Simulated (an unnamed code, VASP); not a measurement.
## HfO2 in two plane-wave programs

Wanted: the spread between two codes on one cell, functional and k mesh. The cell is taken from a series of runs on this material, whose earlier steps may have relaxed, scaled, displaced or heated it; both programs get it as it stands.

Program: the unnamed code. Level of theory: plane waves, with VASP 6.6.1 beside it; LDA. Results are calculated unless marked as measured.

### Step 1. The starting structure

Symmetry: Fm-3m, No. 225, cubic system. The conventional cell has a = 4.978 Å, b = 4.978 Å, c = 4.978 Å, α = 90.00°, β = 90.00°, γ = 90.00°. Nearest to Hf lie 8 O at 2.16 Å. Nearest to O lie 4 Hf at 2.16 Å. Farther neighbours and most contacts between anions are not listed.

Structure file:

```xyz
3
Lattice="-2.4890 0.0000 2.4890 0.0000 2.4890 2.4890 -2.4890 2.4890 0.0000" Properties=species:S:1:pos:R:3 pbc="T T T"
Hf    0.0000    0.0000    0.0000
O    -3.7336    3.7336    3.7336
O    -1.2445    1.2445    1.2445
```

### Step 2. VASP: zone-centre phonons, LDA

Second derivatives magnify differences that forces hide, and they need a tight electronic threshold.

Lines of VASP's logs that name or quote its potential files are left out.

Contents of INCAR:

```
SYSTEM = HfO2
PREC = Accurate
ENCUT = 600
EDIFF = 1E-08
NELM = 120
ISMEAR = 0
SIGMA = 0.01
LREAL = .FALSE.
ALGO = Normal
GGA = PW92
NBANDS = 17
LASPH = .TRUE.
LORBIT = 11
LWAVE = .FALSE.
LCHARG = .FALSE.
ISIF = 2
IBRION = 8
LEPSILON = .TRUE.
GGA_COMPAT = .FALSE.
EFERMI = MIDGAP
KPAR = 2
```

Contents of POSCAR:

```
HfO2
1.0
   -2.4890385184      0.0000000000      2.4890385184
    0.0000000000      2.4890385184      2.4890385184
   -2.4890385184      2.4890385184      0.0000000000
Hf O
1 2
Direct
    0.0000000000      0.0000000000      0.0000000000
    0.7500000000      0.7500000000      0.7500000000
    0.2500000000      0.2500000000      0.2500000000
```

Contents of KPOINTS:

```
Automatic mesh
0
Gamma
8 8 8
0 0 0
```

PAW data sets: Hf_pv and O (LDA family, release 64).

Run with:

```sh
$ mpirun -np 2 vasp_std
```

Output:

```text
[banner, memory and clock lines left out]
running    2 mpi-ranks, on    1 nodes
 distrk:  each k-point on    1 cores,    2 groups
 distr:  one band on    1 cores,    1 groups

 POSCAR found type information on POSCAR HfO
 POSCAR found :  2 types and       3 ions
|                                                                             |
|               ----> ADVICE to this user running VASP <----                  |
|                                                                             |
|     You enforced a specific xc type in the INCAR file but a different       |
|     [... a line on the potential file left out ...]
|     I HOPE YOU KNOW WHAT YOU ARE DOING!                                     |
|                                                                             |

 LDA part: xc-table for (Slater(with rela. corr.)+PW92), standard interpolation
 POSCAR, INCAR and KPOINTS ok, starting setup
 FFT: planning ... GRIDC
 FFT: planning ... GRID_SOFT
 FFT: planning ... GRID
 WAVECAR not read
 entering main loop
       N       E                     dE             d eps       ncg     rms          rms(c)
DAV:   1     0.991095564128E+02    0.99110E+02   -0.14178E+04   986   0.145E+03
DAV:   2    -0.349011081448E+02   -0.13401E+03   -0.13002E+03  1307   0.318E+02
DAV:   3    -0.386667381924E+02   -0.37656E+01   -0.37571E+01  1102   0.485E+01
DAV:   4    -0.386870896514E+02   -0.20351E-01   -0.20347E-01  1350   0.396E+00
DAV:   5    -0.386872146745E+02   -0.12502E-03   -0.12501E-03  1171   0.280E-01    0.556E+01
DAV:   6    -0.332994045341E+02    0.53878E+01   -0.22091E+01  1007   0.342E+01    0.468E+01
DAV:   7    -0.331526714734E+02    0.14673E+00   -0.68713E-01  1123   0.720E+00    0.306E+01
DAV:   8    -0.331058948672E+02    0.46777E-01   -0.19775E-01  1013   0.423E+00    0.798E+00
DAV:   9    -0.330917889393E+02    0.14106E-01   -0.38630E-02  1049   0.173E+00    0.248E+00
DAV:  10    -0.330914774061E+02    0.31153E-03   -0.21018E-03  1230   0.359E-01    0.673E-02
DAV:  11    -0.330914711243E+02    0.62817E-05   -0.11836E-04  1140   0.890E-02    0.586E-02
DAV:  12    -0.330914716342E+02   -0.50981E-06   -0.59161E-06  1260   0.193E-02    0.203E-02
DAV:  13    -0.330914716870E+02   -0.52852E-07   -0.16841E-07  1238   0.367E-03    0.250E-03
DAV:  14    -0.330914716891E+02   -0.20609E-08   -0.27763E-09   804   0.494E-04
   1 F= -.33091472E+02 E0= -.33091472E+02  d E =0.000000E+00
 Linear response reoptimize wavefunctions to high precision
DAV:   1    -0.330914716893E+02   -0.26330E-09   -0.10334E-09   837   0.308E-04
DAV:   2    -0.330914716893E+02   -0.13188E-10   -0.10823E-10   552   0.871E-05
 Linear response G [H, r] |phi>, progress :
  Direction:   1
       N       E                     dE             d eps       ncg     rms
RMM:   1    -0.889089896952E+02   -0.88909E+02    0.79442E+02  1455   0.188E+02
RMM:   2    -0.862051867516E+02    0.27038E+01   -0.19930E+01  1591   0.304E+01
RMM:   3    -0.862267023601E+02   -0.21516E-01   -0.77451E-01  1977   0.394E+00
RMM:   4    -0.862336079981E+02   -0.69056E-02   -0.47042E-02  2025   0.823E-01
RMM:   5    -0.862341524103E+02   -0.54441E-03   -0.43444E-03  2037   0.198E-01
RMM:   6    -0.862341926506E+02   -0.40240E-04   -0.50595E-04  2019   0.539E-02
RMM:   7    -0.862341928100E+02   -0.15945E-06   -0.54059E-05  2036   0.151E-02
RMM:   8    -0.862341929163E+02   -0.10632E-06    0.23173E-05  1853   0.564E-03
RMM:   9    -0.862341933065E+02   -0.39015E-06    0.12294E-04  1757   0.345E-03
RMM:  10    -0.862341929320E+02    0.37448E-06    0.80557E-06  1700   0.281E-03
RMM:  11    -0.862341921259E+02    0.80608E-06    0.18891E-05  1507   0.264E-03
RMM:  12    -0.862341932572E+02   -0.11313E-05    0.21531E-04  1397   0.252E-03
RMM:  13    -0.862341935798E+02   -0.32252E-06    0.78035E-05  1299   0.248E-03
RMM:  14    -0.862341933767E+02    0.20304E-06    0.15489E-04  1286   0.246E-03
 Linear response G [H, r] |phi>, progress :
  Direction:   2
       N       E                     dE             d eps       ncg     rms
RMM:   1    -0.922800817755E+02   -0.92280E+02    0.74719E+02  1450   0.189E+02
RMM:   2    -0.898939023329E+02    0.23862E+01   -0.19597E+01  1586   0.299E+01
RMM:   3    -0.899302071727E+02   -0.36305E-01   -0.91651E-01  1968   0.400E+00
RMM:   4    -0.899387202881E+02   -0.85131E-02   -0.68058E-02  2032   0.856E-01
RMM:   5    -0.899394087485E+02   -0.68846E-03   -0.36597E-03  2044   0.187E-01
RMM:   6    -0.899394416203E+02   -0.32872E-04   -0.36191E-04  2032   0.481E-02
RMM:   7    -0.899394440360E+02   -0.24157E-05    0.98145E-04  2055   0.147E-02
RMM:   8    -0.899394434587E+02    0.57730E-06    0.11099E-03  1871   0.523E-03
RMM:   9    -0.899394434883E+02   -0.29588E-07    0.40656E-04  1774   0.318E-03
RMM:  10    -0.899394432368E+02    0.25145E-06    0.36414E-04  1724   0.262E-03
[...]
RMM:   1    -0.343848412838E+00   -0.34385E+00   -0.13534E+00  2072   0.372E+00
RMM:   2    -0.352642552645E+00   -0.87941E-02   -0.95805E-03  1590   0.637E-01
RMM:   3    -0.352808641718E+00   -0.16609E-03   -0.40235E-04  1642   0.649E-02
RMM:   4    -0.352821608844E+00   -0.12967E-04   -0.14714E-05  1765   0.116E-02
RMM:   5    -0.352822204636E+00   -0.59579E-06   -0.15535E-06  1719   0.247E-03
RMM:   6    -0.352822276378E+00   -0.71742E-07   -0.18644E-07  1557   0.632E-04
[...]
RMM:   8    -0.385148416974E+00   -0.94934E-05   -0.14481E-07  3713   0.183E-03    0.104E-03
RMM:   9    -0.385148743698E+00   -0.32672E-06   -0.70017E-08  3580   0.494E-04    0.422E-04
RMM:  10    -0.385149810435E+00   -0.10667E-05   -0.46765E-08  3243   0.167E-04    0.657E-05
RMM:  11    -0.385149771524E+00    0.38912E-07   -0.68356E-08  2126   0.981E-05    0.507E-06
 change of polarisation eV/A/(eV/A) component  1 :     0.738    -0.010     0.003
 dielectric tensor                  component  1 :     5.331    -0.056     0.019
 Linear response to external field, progress :
  Direction:   2
       N       E                     dE             d eps       ncg     rms          rms(c)
RMM:   1    -0.378444137376E+00   -0.37844E+00   -0.15478E+00  4096   0.381E+00
RMM:   2    -0.386291921595E+00   -0.78478E-02   -0.11246E-02  3246   0.655E-01    0.163E+00
RMM:   3    -0.376423997422E+00    0.98679E-02   -0.67912E-03  3084   0.605E-01    0.843E-01
RMM:   4    -0.382521744201E+00   -0.60977E-02   -0.79447E-03  3289   0.645E-01    0.159E-01
RMM:   5    -0.384191171753E+00   -0.16694E-02   -0.22782E-04  3322   0.109E-01    0.763E-02
RMM:   6    -0.385077458886E+00   -0.88629E-03   -0.14970E-05  3545   0.274E-02    0.315E-02
RMM:   7    -0.385139048659E+00   -0.61590E-04   -0.13998E-06  3502   0.766E-03    0.683E-03
RMM:   8    -0.385148371872E+00   -0.93232E-05   -0.13035E-07  3717   0.182E-03    0.100E-03
RMM:   9    -0.385148739699E+00   -0.36783E-06   -0.53836E-08  3573   0.494E-04    0.408E-04
RMM:  10    -0.385149809700E+00   -0.10700E-05   -0.62460E-08  3236   0.166E-04    0.625E-05
RMM:  11    -0.385149763801E+00    0.45899E-07   -0.24213E-08  2105   0.960E-05    0.642E-06
 change of polarisation eV/A/(eV/A) component  2 :    -0.011     0.738    -0.001
 dielectric tensor                  component  2 :    -0.066     5.331    -0.009
 Linear response to external field, progress :
  Direction:   3
       N       E                     dE             d eps       ncg     rms          rms(c)
RMM:   1    -0.378351883343E+00   -0.37835E+00   -0.15469E+00  4088   0.381E+00
RMM:   2    -0.386291824420E+00   -0.79399E-02   -0.11337E-02  3244   0.658E-01    0.163E+00
RMM:   3    -0.376422648401E+00    0.98692E-02   -0.67767E-03  3079   0.605E-01    0.843E-01
RMM:   4    -0.382520866608E+00   -0.60982E-02   -0.79468E-03  3283   0.645E-01    0.159E-01
RMM:   5    -0.384190507300E+00   -0.16696E-02   -0.22787E-04  3314   0.109E-01    0.767E-02
RMM:   6    -0.385077226060E+00   -0.88672E-03   -0.15003E-05  3544   0.274E-02    0.317E-02
RMM:   7    -0.385138937678E+00   -0.61712E-04   -0.14095E-06  3508   0.765E-03    0.688E-03
RMM:   8    -0.385148366931E+00   -0.94293E-05   -0.14453E-07  3720   0.182E-03    0.101E-03
RMM:   9    -0.385148733512E+00   -0.36658E-06   -0.73022E-08  3570   0.492E-04    0.415E-04
RMM:  10    -0.385149810380E+00   -0.10769E-05   -0.37245E-08  3230   0.168E-04    0.641E-05
RMM:  11    -0.385149780417E+00    0.29963E-07   -0.56980E-08  2079   0.979E-05    0.503E-06
 change of polarisation eV/A/(eV/A) component  3 :    -0.008     0.001     0.738
 dielectric tensor                  component  3 :    -0.046     0.008     5.331
 Linear response DOF=           2
 Linear response progress:
  Degree of freedom:   1/  2
       N       E                     dE             d eps       ncg     rms          rms(c)
RMM:   1    -0.230004178827E+00   -0.23000E+00    0.22470E+00  2471   0.955E+00
RMM:   2    -0.222154413576E+00    0.78498E-02   -0.27602E-02  3025   0.114E+00    0.897E-01
RMM:   3    -0.221374238444E+00    0.78018E-03   -0.10099E-03  3666   0.150E-01    0.468E-01
RMM:   4    -0.220772971914E+00    0.60127E-03   -0.10866E-04  3973   0.589E-02    0.213E-01
RMM:   5    -0.220437383961E+00    0.33559E-03   -0.20035E-05  4098   0.274E-02    0.221E-02
RMM:   6    -0.220455880729E+00   -0.18497E-04   -0.24446E-06  3949   0.918E-03    0.171E-02
RMM:   7    -0.220459790263E+00   -0.39095E-05   -0.34356E-07  4360   0.215E-03    0.126E-02
RMM:   8    -0.220458507126E+00    0.12831E-05   -0.57585E-06  4157   0.811E-04    0.536E-04
RMM:   9    -0.220458153273E+00    0.35385E-06   -0.34777E-06  4508   0.329E-04    0.127E-04
RMM:  10    -0.220458437160E+00   -0.28389E-06   -0.19485E-06  4208   0.160E-04    0.183E-05
RMM:  11    -0.220458464972E+00   -0.27812E-07   -0.97645E-07  4414   0.104E-04    0.449E-05
RMM:  12    -0.220458469045E+00   -0.40737E-08   -0.52500E-07  4400   0.805E-05    0.298E-05
RMM:  13    -0.220458476965E+00   -0.79192E-08   -0.28413E-07  3814   0.710E-05    0.208E-05
RMM:  14    -0.220458478908E+00   -0.19431E-08   -0.12458E-07  3480   0.663E-05    0.104E-05
RMM:  15    -0.220458480627E+00   -0.17194E-08   -0.81112E-08  3212   0.644E-05    0.201E-06
 first order change of Fermi-energy   0.17998E-03
 force on displaced ion       1 direction 1 :  -6.783   0.000   0.000
 Born effective charge ion    1 direction 1 :   5.556   0.000   0.000
 Linear response progress:
  Degree of freedom:   2/  2
       N       E                     dE             d eps       ncg     rms          rms(c)
RMM:   1    -0.369555027363E+00   -0.36956E+00    0.23139E-01  7016   0.381E+00
RMM:   2    -0.358334919472E+00    0.11220E-01   -0.10190E-02  5022   0.683E-01    0.781E-01
RMM:   3    -0.359600018976E+00   -0.12651E-02   -0.91842E-04  4681   0.191E-01    0.464E-01
RMM:   4    -0.361779258168E+00   -0.21792E-02   -0.81660E-04  4765   0.186E-01    0.507E-02
RMM:   5    -0.361532020962E+00    0.24724E-03   -0.38559E-05  5528   0.370E-02    0.278E-02
RMM:   6    -0.361491892238E+00    0.40129E-04   -0.17097E-06  5838   0.627E-03    0.267E-02
RMM:   7    -0.361487700714E+00    0.41915E-05   -0.14233E-07  5775   0.168E-03    0.124E-02
RMM:   8    -0.361484220680E+00    0.34800E-05   -0.10272E-07  5490   0.182E-03    0.734E-03
RMM:   9    -0.361486846997E+00   -0.26263E-05   -0.37630E-08  5854   0.408E-04    0.211E-03
RMM:  10    -0.361487252047E+00   -0.40505E-06   -0.31803E-08  6248   0.150E-04    0.188E-04
RMM:  11    -0.361487160602E+00    0.91445E-07   -0.95653E-09  6258   0.113E-04    0.683E-04
RMM:  12    -0.361487104155E+00    0.56447E-07    0.21000E-08  6339   0.978E-05    0.157E-04
RMM:  13    -0.361487109452E+00   -0.52971E-08   -0.81423E-09  6209   0.897E-05    0.112E-05
 first order change of Fermi-energy   0.85656E-04
 force on displaced ion       2 direction 1 : -12.561  -0.000  -0.000
 Born effective charge ion    2 direction 1 :  -2.778   0.000   0.000
 Born effective charges drift removed
 Linear response finished
```

[end of part 1 of 2]

[Lines on the potential files, build, host, timing and source positions are cut from VASP's logs without a mark.]

[Logs are printed without paths, hosts, clocks, repeated set-up lines and the standing remarks that a program may print on its own settings, such as how far it seeks lower states.]

[Hosts, paths, dates, database ids (printed as entryN), source tags and the programs' standing remarks are cut or masked in the printed files.]

[VASP runs that did not converge can be left out without a line of their own.]
